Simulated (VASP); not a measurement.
# B2W (P6/mmm) in VASP: single point with PBEsol

Aim: the single point of B2W with PBEsol.

All numbers are computed with VASP 6.6.1; they aren't measurements. Logs are shortened: lines on timing, memory, paths and dates and some standing lists are left out, and cuts for length are marked.

## Step 1: The cell of the first run

It takes space group P6/mmm (No. 191, hexagonal). Conventional cell: a = 3.020 Å, b = 3.020 Å, c = 3.050 Å, α = 90.00°, β = 90.00°, γ = 120.00°. Within 2.4 Å of B (site symmetry -6m2) lie 3 B at 1.74 Å and 6 W at 2.32 Å. Within 3.1 Å of W (site symmetry 6/mmm) lie 12 B at 2.32 Å and 8 W at 3.02 to 3.05 Å.

## Step 2: Single point, PBEsol

File INCAR:

```
PREC     = Accurate       # precision mode
ENCUT    = 500            # plane-wave cutoff, eV
EDIFF    = 1E-6           # SCF threshold, eV
ISMEAR   = 0              # smearing method
SIGMA    = 0.05           # smearing width, eV
LREAL    = F              # projectors in reciprocal space
LASPH    = T              # aspherical terms in the spheres
NELM     = 120            # most SCF steps
ALGO     = Normal         # electronic algorithm
ISIF     = 2              # what is computed and relaxed
LWAVE    = F              # write WAVECAR
LCHARG   = F              # write CHGCAR
GGA      = PS             # functional
NBANDS   = 17             # bands
GGA_COMPAT= F
```

File KPOINTS:

```
regular mesh
0
Gamma
  14 14 12
```

File POSCAR:

```
B2W
1.0
    3.0199996719      0.0000000000      0.0000000000
   -1.5099998360      2.6153964353      0.0000000000
    0.0000000000      0.0000000000      3.0499982340
B W
2 1
Direct
    0.3333333333      0.6666666667      0.5000000000
    0.6666666667      0.3333333333      0.5000000000
    0.0000000000      0.0000000000      0.0000000000
```

Potentials or basis: VASP PAW PBE potentials, release 64 (B, W_sv).

The run is started by

```
$ cat potpaw_PBE.64/B/POTCAR potpaw_PBE.64/W_sv/POTCAR > POTCAR
$ mpirun -np 1 vasp_std > vasp.out
```

OUTCAR:

```text
PREC = Accurate
   ENCUT = 500
   EDIFF = 1E-6
   ISMEAR = 0
   LREAL = F
   LASPH = T
   NELM = 120
   ISIF = 2
   GGA = PS

 ion  position               nearest neighbor table
   1  0.333  0.667  0.500-   2 1.74   2 1.74   2 1.74   3 2.32   3 2.32   3 2.32   3 2.32   3 2.32
                             3 2.32
   2  0.667  0.333  0.500-   1 1.74   1 1.74   1 1.74   3 2.32   3 2.32   3 2.32   3 2.32   3 2.32
                             3 2.32
   3  0.000  0.000  0.000-   1 2.32   2 2.32   1 2.32   2 2.32   2 2.32   2 2.32   1 2.32   1 2.32
                             2 2.32   2 2.32   1 2.32   1 2.32

  LATTYP: Found a hexagonal cell.
 ALAT       =     3.0199996719
 C/A-ratio  =     1.0099332998

  Lattice vectors:

 A1 = (   3.0199996719,   0.0000000000,   0.0000000000)
 A2 = (  -1.5099998360,   2.6153964353,   0.0000000000)
 A3 = (   0.0000000000,   0.0000000000,   3.0499982340)

Analysis of symmetry for initial positions (statically):
=====================================================================
 Subroutine PRICEL returns:
 Original cell was already a primitive cell.

 Routine SETGRP: Setting up the symmetry group for a
 hexagonal supercell.

 Subroutine GETGRP returns: Found 24 space group operations
 (whereof 24 operations were pure point group operations)
 out of a pool of 24 trial point group operations.

The static configuration has the point symmetry D_6h.

Analysis of symmetry for dynamics (positions and initial velocities):
=====================================================================
 Subroutine PRICEL returns:
 Original cell was already a primitive cell.

 Routine SETGRP: Setting up the symmetry group for a
 hexagonal supercell.

 Subroutine GETGRP returns: Found 24 space group operations
 (whereof 24 operations were pure point group operations)
 out of a pool of 24 trial point group operations.

The dynamic configuration has the point symmetry D_6h.

 Subroutine INISYM returns: Found 24 space group operations
 (whereof 24 operations are pure point group operations),
 and found     1 'primitive' translations

----------------------------------------------------------------------------------------

                                     Primitive cell

  volume of cell :      24.0904

  direct lattice vectors                    reciprocal lattice vectors
     3.019999672  0.000000000  0.000000000     0.331125864  0.191175607  0.000000000
    -1.509999836  2.615396435  0.000000000     0.000000000  0.382351213  0.000000000
     0.000000000  0.000000000  3.049998234     0.000000000  0.000000000  0.327869042

  length of vectors
     3.019999672  3.019999672  3.049998234     0.382351213  0.382351213  0.327869042

  position of ions in fractional coordinates (direct lattice)
     0.333333333  0.666666667  0.500000000
     0.666666667  0.333333333  0.500000000
     0.000000000  0.000000000  0.000000000

  ion indices of the primitive-cell ions
   primitive index   ion index
                 1           1
                 2           2
                 3           3

----------------------------------------------------------------------------------------

 KPOINTS: regular mesh

Automatic generation of k-mesh.
 Grid dimensions read from file:
 generate k-points for:   14   14   12

 Generating k-lattice:

  Cartesian coordinates                     Fractional coordinates (reciprocal lattice)
     0.023651847  0.013655400  0.000000000     0.071428571  0.000000000  0.000000000
     0.000000000  0.027310801  0.000000000     0.000000000  0.071428571  0.000000000
     0.000000000  0.000000000  0.027322420     0.000000000  0.000000000  0.083333333

  Length of vectors
     0.027310801  0.027310801  0.027322420

  Shift w.r.t. Gamma in fractional coordinates (k-lattice)
     0.000000000  0.000000000  0.000000000

 Subroutine IBZKPT returns following result:
 ===========================================

 Found    168 irreducible k-points:

 Following reciprocal coordinates:
            Coordinates               Weight
  0.000000  0.000000  0.000000      1.000000
  0.071429  0.000000  0.000000      6.000000
  0.142857  0.000000  0.000000      6.000000
  0.214286 -0.000000  0.000000      6.000000
  0.285714 -0.000000  0.000000      6.000000
  0.357143  0.000000  0.000000      6.000000
[... 16 lines left out ...]
  0.285714  0.285714  0.000000      6.000000
  0.357143  0.285714  0.000000      6.000000
 [... further k-points ...]
   k-points           NKPTS =    168   k-points in BZ     NKDIM =    168   number of bands    NBANDS=     17
   number of dos      NEDOS =    301   number of ions     NIONS =      3
   total plane-waves  NPLWV =  13824
   dimension x,y,z NGX =    24 NGY =   24 NGZ =   24
   dimension x,y,z NGXF=    48 NGYF=   48 NGZF=   48
   ions per type =               2   1
   NGX,Y,Z   is equivalent  to a cutoff of  13.21, 13.21, 13.08 a.u.
   NGXF,Y,Z  is equivalent  to a cutoff of  26.42, 26.42, 26.16 a.u.
 SYSTEM =  unknown system
   PREC   = accura    normal or accurate (medium, high low for compatibility)
   ISTART =      0    job   : 0-new  1-cont  2-samecut
   ICHARG =      2    charge: 1-file 2-atom 10-const
   ISPIN  =      1    spin polarized calculation?
   LNONCOLLINEAR =      F non collinear calculations
   LSORBIT =      F    spin-orbit coupling
   LASPH  =      T    aspherical Exc in radial PAW
   ENCUT  =  500.0 eV  36.75 Ry    6.06 a.u.   5.51  5.51  5.56*2*pi/ulx,y,z
   NELM   =    120;   NELMIN=  2; NELMDL= -5     # of ELM steps
   EDIFF  = 0.1E-05   stopping-criterion for ELM
   LREAL  =      F    real-space projection
   EDIFFG = 0.1E-04   stopping-criterion for IOM
   NSW    =      0    number of steps for IOM
   IBRION =     -1    ionic relax: 0-MD 1-quasi-New 2-CG
   NFREE  =      0    steps in history (QN), initial steepest desc. (CG)
   ISIF   =      2    stress and relaxation
   ISYM   =      2    0-nonsym 1-usesym 2-fastsym
   POTIM  = 0.5000    time-step for ionic-motion
   TEBEG  =    0.0;   TEEND  =   0.0 temperature during run
   PSTRESS=    0.0 pullay stress
   NELECT =      20.0000    total number of electrons
   NUPDOWN=      -1.0000    fix difference up-down
   EMIN   =  10.00;   EMAX   =-10.00  energy-range for DOS
   EFERMI =   0.00;   METHOD = LEGACY
   ISMEAR =     0;   SIGMA  =   0.05  broadening in eV -4-tet -1-fermi 0-gaus
   EFERMI_NEDOS =   21; number of points for ismear=-14 and -15
   IALGO  =     38    algorithm
   IMIX   =      4    mixing-type and parameters
     AMIX     =   0.40;   BMIX     =  1.00
     AMIX_MAG =   1.60;   BMIX_MAG =  1.00
  volume/ion in A,a.u.               =       8.03        54.19
  Fermi-wavevector in a.u.,A,eV,Ry     =   1.538639  2.907607 32.210581  2.367411
  Thomas-Fermi vector in A             =   2.644979
   LORBIT       =      0    0 simple, 1 ext, 2 COOP (PROOUT), +10 PAW based schemes
   GGA     = PS    functional components
   LHFCALC =     F    Hartree Fock is set to
   AEXX    =    0.0000 exact exchange contribution
   IVDW    =     0    specifies the selected vdW correction
   LEPSILON=     F    determine dielectric tensor
   LRPA    =     F    only Hartree local field effects (RPA)
 non-spin polarized calculation
 Gauss-broadening in eV      SIGMA  =   0.05
  energy-cutoff  :      500.00
  volume of cell :       24.09
 maximum number of plane-waves:       636
 NGX is ok and might be reduce to    24
   NGX = 11   NGY = 11   NGZ = 11

 number of electron      19.9999997 magnetization

 Free energy of the ion-electron system (eV)
  ---------------------------------------------------
  ext. energy  EPLUGINS =         0.00000000
  ---------------------------------------------------
  free energy    TOTEN  =       -28.02478409 eV

  energy without entropy =      -28.02302306  energy(sigma->0) =      -28.02390357

 E-fermi :  13.5300     XC(G=0): -14.1234

 val. band max:       13.5276688802   @ k =   0.2143   0.2143   0.0833
 cond. band min:      13.5331715094   @ k =   0.0714   0.0000   0.3333
 fundamental gap:      0.0055026293
 Fermi energy:        13.5300091427

 k-point     1 :       0.0000    0.0000    0.0000
  band No.  band energies     occupation
      1     -61.5860      2.00000
      2     -25.9426      2.00000
      3     -25.6697      2.00000
      4     -25.6697      2.00000
      5      -3.2493      2.00000
      6       7.2283      2.00000
[... 9 lines left out ...]
     16      17.2500      0.00000
     17      21.2235      0.00000

 k-point     2 :       0.0714    0.0000    0.0000
  band No.  band energies     occupation
      1     -61.5841      2.00000
      2     -25.9378      2.00000
      3     -25.7013      2.00000
      4     -25.6770      2.00000
      5      -3.1276      2.00000
      6       6.9769      2.00000
[... 9 lines left out ...]
     16      18.2878      0.00000
     17      20.8530      0.00000

 k-point     3 :       0.1429    0.0000    0.0000
  band No.  band energies     occupation
      1     -61.5789      2.00000
      2     -25.9246      2.00000
      3     -25.7890      2.00000
      4     -25.6975      2.00000
      5      -2.7731      2.00000
      6       6.3295      2.00000
[... 9 lines left out ...]
     16      19.8505      0.00000
     17      20.1144      0.00000

 k-point     4 :       0.2143   -0.0000    0.0000
  band No.  band energies     occupation
      1     -61.5715      2.00000
      2     -25.9135      2.00000
      3     -25.9055      2.00000
      4     -25.7269      2.00000
      5      -2.2149      2.00000
      6       5.4788      2.00000
[... 9 lines left out ...]
     16      20.3990      0.00000
     17      21.6027      0.00000

 k-point     5 :       0.2857   -0.0000    0.0000
  band No.  band energies     occupation
      1     -61.5633      2.00000
      2     -26.0488      2.00000
      3     -25.8842      2.00000
      4     -25.7594      2.00000
      5      -1.4956      2.00000
      6       4.5553      2.00000
[... 9 lines left out ...]
     16      22.1748      0.00000
     17      23.5018      0.00000

 k-point     6 :       0.3571    0.0000    0.0000
  band No.  band energies     occupation
      1     -61.5559      2.00000
      2     -26.1684      2.00000
      3     -25.8650      2.00000
      4     -25.7884      2.00000
      5      -0.6708      2.00000
      6       3.6206      2.00000
[... 9 lines left out ...]
     16      22.2739      0.00000
     17      24.3251      0.00000
[... 281 lines left out ...]
 k-point    21 :       0.2857    0.2143    0.0000
  band No.  band energies     occupation
      1     -61.5489      2.00000
      2     -26.1742      2.00000
      3     -25.9265      2.00000
      4     -25.8469      2.00000
      5       0.4671      2.00000
      6       3.4229      2.00000
[... 9 lines left out ...]
     16      23.3834      0.00000
     17      24.4283      0.00000

 k-point    22 :       0.3571    0.2143    0.0000
  band No.  band energies     occupation
      1     -61.5461      2.00000
      2     -26.1951      2.00000
      3     -25.9617      2.00000
      4     -25.8396      2.00000
      5       1.3465      2.00000
      6       2.6665      2.00000
[... 9 lines left out ...]
     16      22.9229      0.00000
     17      25.4976      0.00000

 k-point    23 :       0.2857    0.2857    0.0000
  band No.  band energies     occupation
      1     -61.5457      2.00000
      2     -26.1611      2.00000
      3     -26.0051      2.00000
      4     -25.8385      2.00000
      5       1.4002      2.00000
      6       3.1619      2.00000
[... 9 lines left out ...]
     16      24.0035      0.00000
     17      24.9062      0.00000

 k-point    24 :       0.3571    0.2857    0.0000
  band No.  band energies     occupation
      1     -61.5446      2.00000
      2     -26.1409      2.00000
      3     -26.0488      2.00000
      4     -25.8355      2.00000
      5       2.2239      2.00000
      6       2.6234      2.00000
[... 9 lines left out ...]
     16      23.9402      0.00000
     17      25.1613      0.00000

 [... further k-points ...]

------------------------ aborting loop because EDIFF is reached ----------------------------------------

  FORCE on cell =-STRESS in cart. coord.  units (eV):
  Direction    XX          YY          ZZ          XY          YZ          ZX
  --------------------------------------------------------------------------------------
  -------------------------------------------------------------------------------------
  Total        3.8530816      3.8530816      6.2011130     -0.0000000      0.0000000      0.0000000
  in kB      256.2564365    256.2564365    412.4166725     -0.0000000      0.0000000      0.0000000
  external PRESSURE =     308.3098485 kB  Pullay stress =       0.0000000 kB

 VOLUME and BASIS-vectors are now :
 -----------------------------------------------------------------------------
  energy-cutoff  :      500.00
  volume of cell :       24.09
      direct lattice vectors                 reciprocal lattice vectors
     3.019999672  0.000000000  0.000000000     0.331125864  0.191175607  0.000000000
    -1.509999836  2.615396435  0.000000000     0.000000000  0.382351213  0.000000000
     0.000000000  0.000000000  3.049998234     0.000000000  0.000000000  0.327869042

 POSITION                                       TOTAL-FORCE (eV/Angst)
 -----------------------------------------------------------------------------------
     -0.00000      1.74360      1.52500         0.000000     -0.000000      0.000000
      1.51000      0.87180      1.52500        -0.000000      0.000000      0.000000
      0.00000      0.00000      0.00000         0.000000      0.000000      0.000000
 -----------------------------------------------------------------------------------
    total drift:                               -0.000000      0.000000      0.000000

  FREE ENERGIE OF THE ION-ELECTRON SYSTEM (eV)
  ---------------------------------------------------
  free  energy   TOTEN  =       -28.0247840904 eV

  energy  without entropy=      -28.0230230589  energy(sigma->0) =      -28.02390357
```

Run time: 26 s. Hardware: 1 thread of Intel Xeon 8481C, shared host; peak memory 0.19 GiB.

Results:

* Free energy: -28.0248 eV
* Pressure: 30.8 GPa
* Band gap on the k mesh: zero (bands 10 and 11 overlap by 4.80 eV)

Caveat: the stress differs along the axes, from 26 to 41 GPa; the PAW data sets were made with another functional, which shifts forces and pressure a little; spin-orbit coupling is left out, which moves the levels of the heavy elements.
